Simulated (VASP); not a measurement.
# Mg8Al16C15 (a cell with a defect) in VASP: electric field gradients with HSE06

Aim: the electric field gradients of Mg8Al16C15 (a cell with a defect) with HSE06.

Program: VASP 6.6.1. These are calculated values, not measurements. Logs are shortened: lines on timing, memory, paths and dates and some standing lists are left out, and cuts for length are marked.

## (1) The cell of the first run

The cell holds a defect, 39 atoms: a = 6.694 Å, b = 6.694 Å, c = 11.411 Å, α = 90.00°, β = 90.00°, γ = 120.00°.

## (2) Electric field gradients, HSE06, collinear spin

Contents of POSCAR:

```
Mg8Al16C15
1.0
    6.6939577712      0.0000000000      0.0000000000
   -3.3469788856      5.7971374817      0.0000000000
    0.0000000000      0.0000000000     11.4105528749
Mg Al C
8 16 15
Direct
   -0.0013866574     -0.0009375783     -0.0033219799
   -0.0020513672      0.0007273325      0.5065210364
   -0.0063369263      0.4963879664     -0.0022177591
   -0.0206782350      0.4912992783      0.5039969570
    0.5011207187      0.0039496095     -0.0022092104
    0.5073269927      0.0194508444      0.5039710143
    0.5010940222      0.4963814281     -0.0022031429
    0.5074975459      0.4912557100      0.5039634107
    0.3360316233      0.1680585334      0.1713626440
    0.1567586327      0.3165752263      0.3213261082
    0.3306215236      0.1639804556      0.6784245792
    0.1648577237      0.3370551024      0.8247820646
    0.3318455611      0.6660886258      0.1633659489
    0.1566851507      0.8413971810      0.3214561391
    0.3327104213      0.6649128843      0.6740048971
    0.1646739443      0.8343532448      0.8249677259
    0.8297650320      0.1681782425      0.1713904934
    0.6649718796      0.3332956554      0.3223228324
    0.8336045464      0.1639008099      0.6783225450
    0.6638832843      0.3351169246      0.8246182263
    0.8299341932      0.6620577503      0.1713222125
    0.6815142324      0.8413814563      0.3213724337
    0.8336038002      0.6668652918      0.6784516443
    0.6619620379      0.8341312003      0.8247877683
    0.1657041472      0.3338179241      0.1431690703
    0.3379002207      0.1696522686      0.3656677726
    0.1653791445      0.3328691008      0.6398017427
    0.3289157411      0.1663825565      0.8626832034
    0.1657297600      0.8322601322      0.1433169309
    0.1654509180      0.8325944321      0.6399132224
    0.3310108287      0.6675642190      0.8618060727
    0.6651997474      0.3328448762      0.1344230785
    0.8285262052      0.1697592896      0.3656403401
    0.6653129328      0.3326754856      0.6426082988
    0.8325074266      0.1660457249      0.8625029921
    0.6640677928      0.8322548276      0.1432666989
    0.8285047823      0.6603369923      0.3657596074
    0.6652284294      0.8326048845      0.6399279462
    0.8321895370      0.6695976189      0.8626318371
```

Contents of INCAR.step1:

```
PREC = Accurate ; ENCUT = 520
ISMEAR = -1 ; SIGMA = 0.01
LREAL = Auto ; LASPH = True
NELM = 150 ; ALGO = Normal
ISIF = 2 ; LWAVE = True
LCHARG = False ; ISPIN = 2
MAGMOM = 0 0 0 0 0 0 0 0 0 0 0 0 0 0 0 0 0 0 0 0 0 0 0 0 0 0 0.09 0.1 0 0.1 0.1 0 0 0.09 0.1 0 0 0.09 0.1 ; LORBIT = 11
NUPDOWN = 1.0 ; GGA = PE
EDIFF = 1E-5 ; NELECT = 121.0
NBANDS = 91 ; LUSENCCL = False
```

Contents of INCAR.step2:

```
PREC = Accurate ; ENCUT = 520
EDIFF = 1E-8 ; ISMEAR = -1
SIGMA = 0.01 ; LREAL = Auto
LASPH = True ; NELM = 150
ALGO = Normal ; ISIF = 2
LWAVE = False ; LCHARG = False
ISPIN = 2 ; MAGMOM = 0 0 0 0 0 0 0 0 0 0 0 0 0 0 0 0 0 0 0 0 0 0 0 0 0 0 0.09 0.1 0 0.1 0.1 0 0 0.09 0.1 0 0 0.09 0.1
LORBIT = 11 ; NUPDOWN = 1.0
GGA = PE ; LHFCALC = True
HFSCREEN = 0.2079 ; PRECFOCK = Fast
LEFG = True ; ISTART = 1
NELECT = 121.0 ; NBANDS = 91
LUSENCCL = False
```

Contents of KPOINTS:

```
regular mesh
0
Gamma
  1 1 1
```

Potentials or basis: VASP PAW PBE potentials, release 64 (Mg, Al, C).

Launch:

```sh
> cat potpaw_PBE.64/Mg/POTCAR potpaw_PBE.64/Al/POTCAR potpaw_PBE.64/C/POTCAR > POTCAR
> cp INCAR.step1 INCAR
> mpirun -np 1 vasp_std > vasp.out
> cp INCAR.step2 INCAR
> mpirun -np 1 vasp_std > vasp.out
```

OUTCAR:

```text
PREC = Accurate
   ENCUT = 520
   EDIFF = 1E-8
   ISMEAR = -1
   LREAL = Auto
   LASPH = True
   NELM = 150
   ISIF = 2
   ISPIN = 2
   LORBIT = 11
   NUPDOWN = 1.0
   GGA = PE
   LHFCALC = True
   HFSCREEN = 0.2079
   PRECFOCK = Fast
   ISTART = 1
   NELECT = 121.0

 ion  position               nearest neighbor table
   1  0.999  0.999  0.997-  39 2.45  28 2.45  35 2.46  29 2.56  36 2.56  25 2.56  16 2.74  24 2.77
                            12 2.77  21 2.79   9 2.79  17 2.80   3 3.35   7 3.35   5 3.35   5 3.35
   2  0.998  0.001  0.507-  27 2.45  38 2.46  30 2.47  33 2.54  26 2.54  37 2.54  19 2.73  11 2.75
                            23 2.76  10 2.80  22 2.80  14 2.80   4 3.35   8 3.35   6 3.35   6 3.35
   3  0.994  0.496  0.998-  35 2.46  32 2.46  39 2.48  31 2.50  25 2.55  29 2.56  13 2.72  17 2.75
                            20 2.75  21 2.75  12 2.75  16 2.78   5 3.30   7 3.30   1 3.35   1 3.35
   4  0.979  0.491  0.504-  34 2.41  37 2.44  33 2.44  30 2.52  27 2.53  23 2.73  19 2.75  18 2.76
                            15 2.82  14 2.91  10 2.92   8 3.16   6 3.16   2 3.35   2 3.35   6 3.53
   5  0.501  0.004  0.998-  32 2.46  35 2.46  28 2.48  31 2.49  36 2.55  29 2.56  13 2.72  17 2.75
                             9 2.75  24 2.75  20 2.76  16 2.77   7 3.30   3 3.30   1 3.35   1 3.35
   6  0.507  0.019  0.504-  34 2.41  26 2.43  33 2.44  30 2.52  38 2.53  11 2.73  19 2.75  18 2.76
                            15 2.83  14 2.91  22 2.92   8 3.16   4 3.16   2 3.35   2 3.35   4 3.53
   7  0.501  0.496  0.998-  32 2.46  28 2.46  39 2.46  31 2.51  25 2.56  36 2.56  13 2.73  20 2.73
                             9 2.75  21 2.75  12 2.77  24 2.78   5 3.30   3 3.30   1 3.35   1 3.35
   8  0.507  0.491  0.504-  34 2.42  37 2.44  26 2.44  38 2.52  27 2.52  23 2.75  11 2.75  18 2.76
                            15 2.80  22 2.91  10 2.91   6 3.16   4 3.16   2 3.35   2 3.35   4 3.54
   9  0.336  0.168  0.171-  32 1.95  29 1.97  25 1.97  26 2.22  14 2.56  10 2.56  18 2.57   7 2.75
[... 32 lines left out ...]
  26  0.338  0.170  0.366-  18 1.96  10 1.97  14 1.97   9 2.22   6 2.43   8 2.44   2 2.54
  27  0.165  0.333  0.640-  15 1.96  19 1.97  11 1.99  12 2.11   2 2.45   8 2.52   4 2.53
  28  0.329  0.166  0.863-  16 1.97  12 1.99  20 1.99  11 2.10   1 2.45   7 2.46   5 2.48
  29  0.166  0.832  0.143-  13 1.94  21 1.97   9 1.97  14 2.04   5 2.56   1 2.56   3 2.56
  30  0.165  0.833  0.640-  11 1.97  23 1.97  15 1.98  16 2.11   2 2.47   4 2.52   6 2.52
  31  0.331  0.668  0.862-  12 1.96  24 1.96  16 1.98  15 2.14   5 2.49   3 2.50   7 2.51
  32  0.665  0.333  0.134-   9 1.95  21 1.95  17 1.95  18 2.14   7 2.46   3 2.46   5 2.46
  33  0.829  0.170  0.366-  18 1.96  10 1.97  22 1.97  17 2.22   6 2.44   4 2.44   2 2.54
  34  0.665  0.333  0.643-  23 1.98  11 1.98  19 2.00  20 2.08   6 2.41   4 2.41   8 2.42
  35  0.833  0.166  0.863-  24 1.97  12 1.97  20 2.00  19 2.10   3 2.46   1 2.46   5 2.46
  36  0.664  0.832  0.143-  13 1.94  17 1.97  21 1.97  22 2.03   5 2.55   7 2.56   1 2.56
  37  0.829  0.660  0.366-  18 1.96  22 1.97  14 1.97  21 2.22   4 2.44   8 2.44   2 2.54
  38  0.665  0.833  0.640-  15 1.97  19 1.97  23 1.99  24 2.11   2 2.46   8 2.52   6 2.53
  39  0.832  0.670  0.863-  16 1.97  20 1.99  24 1.99  23 2.10   1 2.45   7 2.46   3 2.48

  LATTYP: Found a hexagonal cell.
 ALAT       =     6.6939577712
 C/A-ratio  =     1.7046048489

  Lattice vectors:

 A1 = (   6.6939577712,   0.0000000000,   0.0000000000)
 A2 = (  -3.3469788856,   5.7971374817,   0.0000000000)
 A3 = (   0.0000000000,   0.0000000000,  11.4105528749)

Analysis of symmetry for initial positions (statically):
=====================================================================
 Subroutine PRICEL returns:
 Original cell was already a primitive cell.

 Routine SETGRP: Setting up the symmetry group for a
 hexagonal supercell.

 Subroutine GETGRP returns: Found  1 space group operations
 (whereof  1 operations were pure point group operations)
 out of a pool of 24 trial point group operations.

The static configuration has the point symmetry C_1 .

Analysis of symmetry for dynamics (positions and initial velocities):
=====================================================================
 Subroutine PRICEL returns:
 Original cell was already a primitive cell.

 Routine SETGRP: Setting up the symmetry group for a
 hexagonal supercell.

 Subroutine GETGRP returns: Found  1 space group operations
 (whereof  1 operations were pure point group operations)
 out of a pool of 24 trial point group operations.

The dynamic configuration has the point symmetry C_1 .

Analysis of structural, dynamic, and magnetic symmetry:
=====================================================================
 Subroutine PRICEL returns:
 Original cell was already a primitive cell.

[... 229 lines left out ...]
      6      -5.7382      1.00000
[... 64 lines left out ...]
     71      11.1027      0.00000
     72      11.3902      0.00000
 Fermi energy:         6.3014147264

 spin component 2

 k-point     1 :       0.0000    0.0000    0.0000
  band No.  band energies     occupation
      1      -8.3785      1.00000
      2      -7.9935      1.00000
      3      -6.4163      1.00000
      4      -5.7383      1.00000
      5      -5.7345      1.00000
      6      -5.5747      1.00000
[... 64 lines left out ...]
     71      11.1172      0.00000
     72      11.4225      0.00000
 [bands above 72 left out]

------------------------ aborting loop because EDIFF is reached ----------------------------------------

  FORCE on cell =-STRESS in cart. coord.  units (eV):
  Direction    XX          YY          ZZ          XY          YZ          ZX
  --------------------------------------------------------------------------------------
  -------------------------------------------------------------------------------------
  Total       -7.2479085     -3.0206136    -21.5006303      2.6133333     -0.3862547      0.4230289
  in kB      -26.2252737    -10.9295556    -77.7962241      9.4558839     -1.3975943      1.5306551
  external PRESSURE =     -38.3170178 kB  Pullay stress =       0.0000000 kB

 VOLUME and BASIS-vectors are now :
 -----------------------------------------------------------------------------
  energy-cutoff  :      520.00
  volume of cell :      442.80
      direct lattice vectors                 reciprocal lattice vectors
     6.693957771  0.000000000  0.000000000     0.149388454  0.086249464 -0.000000000
    -3.346978886  5.797137482  0.000000000     0.000000000  0.172498928  0.000000000
     0.000000000  0.000000000 11.410552875     0.000000000 -0.000000000  0.087638172

 POSITION                                       TOTAL-FORCE (eV/Angst)
 -----------------------------------------------------------------------------------
      3.34083      5.79170     11.37265        -0.003783      0.008573      0.037815
      6.67779      0.00422      5.77969        -0.003636     -0.001338     -0.035499
      4.99014      2.87763     11.38525        -0.005397     -0.003218      0.023083
      4.91117      2.84813      5.75088         0.015154      0.001717     -0.017474
      3.34126      0.02290     11.38534         0.005245      0.013678      0.021344
      3.33092      0.11276      5.75059         0.003514     -0.020175     -0.019814
[... 31 lines left out ...]
      1.66630      4.82672      7.30193        -0.026158     -0.004354     -0.117020
      3.32951      3.88175      9.84311         0.018951     -0.026903      0.085987
 -----------------------------------------------------------------------------------
    total drift:                                0.009121     -0.000076      0.011541

  FREE ENERGIE OF THE ION-ELECTRON SYSTEM (eV)
  ---------------------------------------------------
  free  energy   TOTEN  =      -252.1610200226 eV

  energy  without entropy=     -252.1610200226  energy(sigma->0) =     -252.16102002

 Electric field gradients (V/A^2)
---------------------------------------------------------------------
 ion       V_xx      V_yy      V_zz      V_xy      V_xz      V_yz
---------------------------------------------------------------------
   1       0.328    -0.075    -0.253    -0.230     0.269    -0.230
   2       1.151     0.766    -1.917    -0.221     0.212    -0.166
   3       0.572     1.316    -1.888    -1.175     1.898     0.707
   4       1.989    -0.556    -1.433     1.857    -3.096    -1.742
   5       2.234    -0.355    -1.880    -0.208     0.275    -2.065
   6      -1.428     2.896    -1.469    -0.176    -0.011     3.432
[... 31 lines left out ...]
  38      -4.375   -17.789    22.164    -8.334     2.794     0.946
  39      -4.331   -18.366    22.697    -8.813     0.619    -0.524
---------------------------------------------------------------------

 Electric field gradients after diagonalization (V/A^2)
 (convention: |V_zz| > |V_xx| > |V_yy|)
----------------------------------------------------------------------
 ion       V_xx      V_yy      V_zz     asymmetry (V_yy - V_xx)/ V_zz
----------------------------------------------------------------------
   1      -0.426    -0.148     0.574       0.485
   2       1.273     0.667    -1.940       0.313
   3       2.289     0.945    -3.234       0.415
   4      -3.414    -1.531     4.945       0.381
   5       2.323     0.997    -3.320       0.399
   6      -3.356    -1.429     4.785       0.403
[... 31 lines left out ...]
  38     -21.877    -0.579    22.455       0.948
  39     -22.615    -0.110    22.725       0.990
----------------------------------------------------------------------

           NMR quadrupolar parameters

 Cq : quadrupolar parameter    Cq=e*Q*V_zz/h
 eta: asymmetry parameters     (V_yy - V_xx)/ V_zz
 Q  : nuclear electric quadrupole moment in mb (millibarn)
----------------------------------------------------------------------
 ion       Cq(MHz)       eta       Q (mb)
----------------------------------------------------------------------
   1       0.001       0.485       1.000
   2      -0.005       0.313       1.000
   3      -0.008       0.415       1.000
   4       0.012       0.381       1.000
   5      -0.008       0.399       1.000
   6       0.012       0.403       1.000
[... 31 lines left out ...]
  38       0.054       0.948       1.000
  39       0.055       0.990       1.000
----------------------------------------------------------------------

 total charge

# of ion       s       p       d       tot
------------------------------------------
    1        0.146   0.144   0.043   0.333
    2        0.146   0.146   0.044   0.336
    3        0.147   0.149   0.045   0.341
    4        0.150   0.146   0.042   0.338
    5        0.147   0.149   0.045   0.341
    6        0.150   0.146   0.042   0.338
[... 31 lines left out ...]
   38        0.807   1.633   0.000   2.440
   39        0.805   1.634   0.000   2.440
--------------------------------------------------
tot         19.758  33.645   0.347  53.749

 magnetization (x)

# of ion       s       p       d       tot
------------------------------------------
    1       -0.001  -0.001   0.000  -0.001
    2       -0.001  -0.001   0.000  -0.001
    3       -0.001  -0.001   0.000  -0.001
    4       -0.001  -0.001   0.000  -0.001
    5       -0.001  -0.001   0.000  -0.001
    6       -0.001  -0.001   0.000  -0.001
[... 31 lines left out ...]
   38        0.004   0.067   0.000   0.071
   39        0.004   0.071   0.000   0.076
--------------------------------------------------
tot          0.009   0.541   0.002   0.552
```

It took 8.7 min on 1 × NVIDIA H100 80GB with 1 thread of AMD EPYC 7R13 (Zen 3), shared host; peak memory 1.5 GiB.

Results:

| Quantity | Value |
| --- | --- |
| Free energy | -252.1610 eV |
| Largest force | 0.120 eV/Å |
| Net moment | 1.00 μB per cell |
| Site moments | Mg -0.00; Al -0.00, +0.00 (each value once); C +0.00, -0.00, +0.07, +0.08 (each value once) μB |
| Largest electric field gradient by atom | Mg +0.6, -1.9, -3.2, +4.9, -3.3, +4.8, -2.7, +5.4; Al +45.5, +52.5, +28.3, +29.7, +75.9, +52.7, +36.6, +29.6, +45.3, +27.7, +25.2, +45.6, +52.6, +28.2, +29.5 (each value once); C +28.3, -27.7, +22.5, +22.8, +28.4, -22.2, -22.5, +29.2, -19.7, +22.7 (each value once) V/Å² |
| Valence electrons inside the program's atomic spheres | Mg 0.33, 0.34 (each value once); Al 0.90, 0.91, 0.89 (each value once); C 2.46, 2.42, 2.44, 2.45 (each value once) |

Forces on the atoms (eV/Å):
```
Mg  -0.004  0.009  0.038
Mg  -0.004 -0.001 -0.035
Mg  -0.005 -0.003  0.023
Mg   0.015  0.002 -0.017
Mg   0.005  0.014  0.021
Mg   0.004 -0.020 -0.020
Mg   0.010 -0.002  0.033
Mg  -0.017  0.005 -0.014
Al   0.018  0.031  0.020
Al  -0.004  0.030  0.020
Al   0.023  0.028  0.026
Al  -0.028 -0.005 -0.028
Al  -0.002 -0.002 -0.023
Al   0.028 -0.011  0.019
Al   0.025 -0.011  0.030
Al  -0.024  0.008 -0.023
Al  -0.036  0.021  0.018
Al   0.009 -0.002 -0.042
Al  -0.003  0.018  0.029
Al  -0.008 -0.006 -0.031
Al  -0.018 -0.033  0.023
Al  -0.027 -0.007  0.017
Al  -0.001 -0.018  0.021
Al  -0.014  0.018 -0.025
C    0.005  0.028 -0.093
C    0.011 -0.002  0.113
C   -0.010  0.023 -0.113
C    0.030 -0.009  0.085
C    0.031 -0.013 -0.093
C   -0.003  0.000 -0.115
C    0.024 -0.018  0.100
C    0.006 -0.001 -0.070
C   -0.010  0.006  0.115
C   -0.007  0.001 -0.084
C    0.006 -0.009  0.087
C   -0.024 -0.017 -0.096
C    0.004 -0.018  0.113
C   -0.026 -0.004 -0.117
C    0.019 -0.027  0.086
```

Electric field gradients, principal values (V/Å²):
```csv
atom,least,middle,greatest (by size)
1 Mg,-0.148,-0.426,0.574
2 Mg,0.667,1.273,-1.940
3 Mg,0.945,2.289,-3.234
4 Mg,-1.531,-3.414,4.945
5 Mg,0.997,2.323,-3.320
6 Mg,-1.429,-3.356,4.785
7 Mg,1.038,1.627,-2.664
8 Mg,-1.778,-3.647,5.425
9 Al,-19.916,-25.537,45.453
10 Al,-5.676,-46.871,52.546
11 Al,-10.761,-17.513,28.274
12 Al,-8.775,-20.924,29.699
13 Al,-37.892,-38.042,75.934
14 Al,-5.727,-46.948,52.675
15 Al,-14.113,-22.485,36.598
16 Al,-13.554,-16.075,29.629
17 Al,-20.025,-25.323,45.348
18 Al,-13.766,-13.970,27.736
19 Al,-8.233,-20.113,28.345
20 Al,-8.724,-16.495,25.219
21 Al,-20.082,-25.524,45.606
22 Al,-5.769,-46.787,52.556
23 Al,-11.370,-16.824,28.194
24 Al,-9.171,-20.372,29.544
25 C,-10.770,-17.487,28.257
26 C,13.447,14.275,-27.722
27 C,-0.658,-21.815,22.472
28 C,-0.200,-22.574,22.774
29 C,-10.715,-17.642,28.357
30 C,0.288,21.867,-22.156
31 C,0.760,21.751,-22.511
32 C,-14.493,-14.728,29.222
33 C,13.429,14.247,-27.675
34 C,0.410,19.331,-19.740
35 C,-0.113,-22.682,22.795
36 C,-10.768,-17.514,28.282
37 C,13.452,14.298,-27.749
38 C,-0.579,-21.877,22.455
39 C,-0.110,-22.615,22.725
```

Caveat: the k points lie up to 1.08 Å⁻¹ apart; the cell carries a net charge on a neutralising background, which shifts energy and pressure; the cell is charged against a uniform background, so pressure and absolute levels hang on convention; without QUAD_EFG the Cq values of the log hold for a quadrupole moment of 1 mb, not for the nuclei; the PAW data sets were made with another functional, which shifts forces and pressure a little; the total moment is fixed, so each spin has its own Fermi level.
